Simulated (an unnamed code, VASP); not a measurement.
# TiO2 in two plane-wave programs, part 2 of 2

Wanted: the spread between two codes on one cell, functional and k mesh. The cell is taken from a series of runs on this material, whose earlier steps may have relaxed, scaled, displaced or heated it; both programs get it as it stands.

VASP 6.6.1 and the unnamed code.

So far: unnamed code: single point, PBEsol; VASP: single point, PBEsol; Side by side; VASP: single point, PBE; the unnamed code: single point, PBE; Differences.

**8. The unnamed code: single point, PBE, spin-orbit coupling**

Level of this step: the unnamed code beside VASP: Kohn-Sham DFT, plane waves, PBE, spin-orbit coupling (unnamed code).

With cell and atoms fixed, the geometry can't cause a difference; cores, projectors, grids and the points listed under the comparison can.

The cell is taken from a series of runs on this material, whose earlier steps may have relaxed, scaled, displaced or heated it; both programs get it as it stands.

Input file input.yaml:

```yaml
crystal:
  lattice:
    - [2.9892020746, -6.66518e-05, 0.0]
    - [1.4946573733, 2.5886924081, 0.0]
    - [0.0, 0.0, 16.93]
  atoms:
    - { symbol: Ti, position: [-0.0003509873, -0.0003509873, 0.500001975] }
    - { symbol: O, position: [0.3329245625, 0.3329245625, 0.5570009524] }
    - { symbol: O, position: [0.6662518248, 0.6662518248, 0.4429990476] }
kpoints:
  mp_grid: { grid: [10, 10, 1] }
scf:
  occupations: { method: fixed }
hamiltonian:
  xc: pbe
  pseudopotentials: { kind: paw_fr }
magnetization:
  noncollinear: true
  spin_orbit: true
output:
  optics:
    e_range: [0, 12]
    de: 0.05
    sigma: 0.1
    nscf_kmesh: { grid: [18, 18, 1] }
    bands: { spectra_wanted_up_to: 12 }
```

Launch:

```
$ dft run input.yaml --threads 4 --pin off --max-ram 8192MiB --backend cpu --events-out ev --progress --plain --runs-dir out
```

Numbers of over 12 decimals in the logs are rounded to 6 here.

The program printed:

```text
[...]
non-collinear run that drives no moment, with spin-orbit: no starting moment large enough to seed its density (crystal.atoms[].spin), no starting occupations that ask for one, no magnetisation constraint and no magnetic field, so the semilocal B_xc is pinned to zero
Crystal: 3 atoms, lattice volume = 131.008 Å³
Basis set: ecut = 420 eV, 2481 PW (Γ)
[...]
k-point 0: bands = [... 20 lower, -4.4949, -4.4949, -4.4612, -4.4612, -1.5888, -1.5888, -1.5861, -1.5861, ... 4 higher]
  k-point 1: bands = [... 20 lower, -4.7177, -4.7175, -4.6869, -4.6867, -1.4536, -1.4536, -1.3567, -1.3567, ... 4 higher]
  k-point 2: bands = [... 20 lower, -5.1106, -5.1105, -4.3956, -4.3956, -1.2619, -1.2619, -0.9186, -0.9185, ... 4 higher]
  k-point 30: bands = [... 20 lower, -5.5026, -5.5026, -4.9414, -4.9414, -1.3410, -1.3410, -0.5558, -0.5558, ... 4 higher]
[key lines of the parts left out:]
SCF converged after 14 iterations
Magnetization: |M| = 0.0000 μB,  M = (+0.0000, +0.0000, +0.0000) μB
Free energy (F): -3638.391591 eV
Fermi energy:    -4.307814 eV
```

Wall time 98 s (4 threads of Intel Xeon Platinum 8488C (Sapphire Rapids), shared host); peak memory 2.3 GiB.

**9. VASP: single point, PBE, spin-orbit coupling**

The same cell, functional and mesh now go to VASP, with its own data sets.

Input file INCAR:

```
SYSTEM = TiO2
PREC = Accurate
ENCUT = 520
EDIFF = 1E-06
NELM = 200
ISMEAR = 0
SIGMA = 0.01
LREAL = .FALSE.
ALGO = Normal
GGA = PE
LNONCOLLINEAR = .TRUE.
MAGMOM = 0 0 0 0 0 0 0 0 0
NBANDS = 36
GGA_COMPAT = .FALSE.
LASPH = .TRUE.
LSORBIT = .TRUE.
LMAXMIX = 4
LORBIT = 11
LWAVE = .FALSE.
LCHARG = .FALSE.
ISIF = 2
EFERMI = MIDGAP
KPAR = 2
```

Input file POSCAR:

```
TiO2
1.0
    2.9892020746     -0.0000666518      0.0000000000
    1.4946573733      2.5886924081      0.0000000000
    0.0000000000      0.0000000000     16.9300000000
Ti O
1 2
Direct
    0.9996490127      0.9996490127      0.5000019750
    0.3329245625      0.3329245625      0.5570009524
    0.6662518248      0.6662518248      0.4429990476
```

Input file KPOINTS:

```
Automatic mesh
0
Gamma
10 10 1
0 0 0
```

PAW data sets: Ti_sv and O (PBE family, release 64).

Launch:

```
$ mpirun -np 2 vasp_ncl
```

The program printed:

```text
[... set-up lines as in an earlier step ...]
 entering main loop
       N       E                     dE             d eps       ncg     rms          rms(c)
DAV:   1     0.283094209927E+03    0.28309E+03   -0.11599E+04  4536   0.118E+03
DAV:   2     0.979458311720E+01   -0.27330E+03   -0.26006E+03  4968   0.359E+02
DAV:   3    -0.315623983377E+02   -0.41357E+02   -0.40911E+02  5832   0.143E+02
DAV:   4    -0.346633415745E+02   -0.31009E+01   -0.30947E+01  6300   0.354E+01
[...]
DAV:  23    -0.265018456787E+02   -0.48322E-05   -0.24746E-07  3420   0.489E-03    0.176E-03
DAV:  24    -0.265018475260E+02   -0.18474E-05   -0.11338E-07  2988   0.227E-03    0.131E-03
DAV:  25    -0.265018483105E+02   -0.78446E-06   -0.72354E-08  2964   0.172E-03
   1 F= -.26501848E+02 E0= -.26501848E+02  d E =0.000000E+00  mag=    -0.0000     0.0000    -0.0000
```

Parts of OUTCAR (step 9):

```text
  Total        0.1953029      0.1953244      0.0627802     -0.0000186     -0.0002073     -0.0003591
  in kB        2.3884765      2.3887392      0.7677773     -0.0002275     -0.0025351     -0.0043920
  external PRESSURE =       1.8483310 kB  Pullay stress =       0.0000000 kB

 POSITION                                       TOTAL-FORCE (eV/Angst)
 -----------------------------------------------------------------------------------
      4.48229      2.58772      8.46503        -0.000380     -0.000219     -0.000882
      1.49279      0.86182      9.43003         0.000003      0.000002      0.058649
      2.98738      1.72468      7.49997         0.000377      0.000218     -0.057767
 -----------------------------------------------------------------------------------
    total drift:                                0.000154      0.000089      0.000010

  FREE ENERGIE OF THE ION-ELECTRON SYSTEM (eV)
  ---------------------------------------------------
  free  energy   TOTEN  =       -26.5018483105 eV

  energy  without entropy=      -26.5018483105  energy(sigma->0) =      -26.50184831

 magnetization (x)
# of ion       s       p       d       tot
------------------------------------------
    1       -0.000   0.000  -0.000  -0.000
    2       -0.000  -0.000   0.000  -0.000
    3        0.000   0.000   0.000   0.000
--------------------------------------------------
tot         -0.000   0.000  -0.000  -0.000

 magnetization (y)
# of ion       s       p       d       tot
------------------------------------------
    1        0.000  -0.000   0.000   0.000
    2        0.000   0.000   0.000   0.000
    3       -0.000  -0.000   0.000  -0.000
--------------------------------------------------
tot          0.000  -0.000   0.000   0.000

 magnetization (z)
# of ion       s       p       d       tot
------------------------------------------
    1        0.000   0.000   0.000   0.000
    2        0.000   0.000   0.000   0.000
    3        0.000   0.000   0.000   0.000
--------------------------------------------------
tot          0.000   0.000   0.000   0.000

[... 1 part as in an earlier step ...]

[... 2 further parts left out ...]
[key lines of the parts left out:]
E-fermi :  -3.9890
```

**10. Side by side**

What differs besides the data sets and the points named for the pairs above, as far as they apply: spin-orbit coupling enters by fully relativistic files in the unnamed code and inside the spheres in VASP. Total energies have different zeros and are not compared.

Both answers:

| quantity | unnamed code | VASP | difference |
| --- | --- | --- | --- |
| gap on the k mesh (eV) | 2.719 | 2.693 | +0.026 |

A gap on the mesh is an upper bound, since the band edges may lie between its points. Where the cell holds vacuum, a pressure given here is an average over it and none of the material.

**11. Results**

```yaml
difference_in_gap_on_the_k_mesh_single_point_pbesol: 0.026 eV
difference_in_gap_on_the_k_mesh_single_point_pbe: 0.026 eV
difference_in_gap_on_the_k_mesh_single_point_pbe_spin_orbit_coupling: 0.026 eV
```

The difference in gap on the k mesh is 0.026 eV (single point, PBEsol), within the 0.08 eV picked in this series as the mark of a large difference. How closely two codes agree says nothing of how well the functional describes the real material.

[Lines on the potential files, build, host, timing and source positions are cut from VASP's logs without a mark.]

[Logs are printed without paths, hosts, clocks, repeated set-up lines and the standing remarks that a program may print on its own settings, such as how far it seeks lower states.]

[Hosts, paths, dates, database ids (printed as entryN), source tags and the programs' standing remarks are cut or masked in the printed files.]

[VASP runs that did not converge can be left out without a line of their own.]
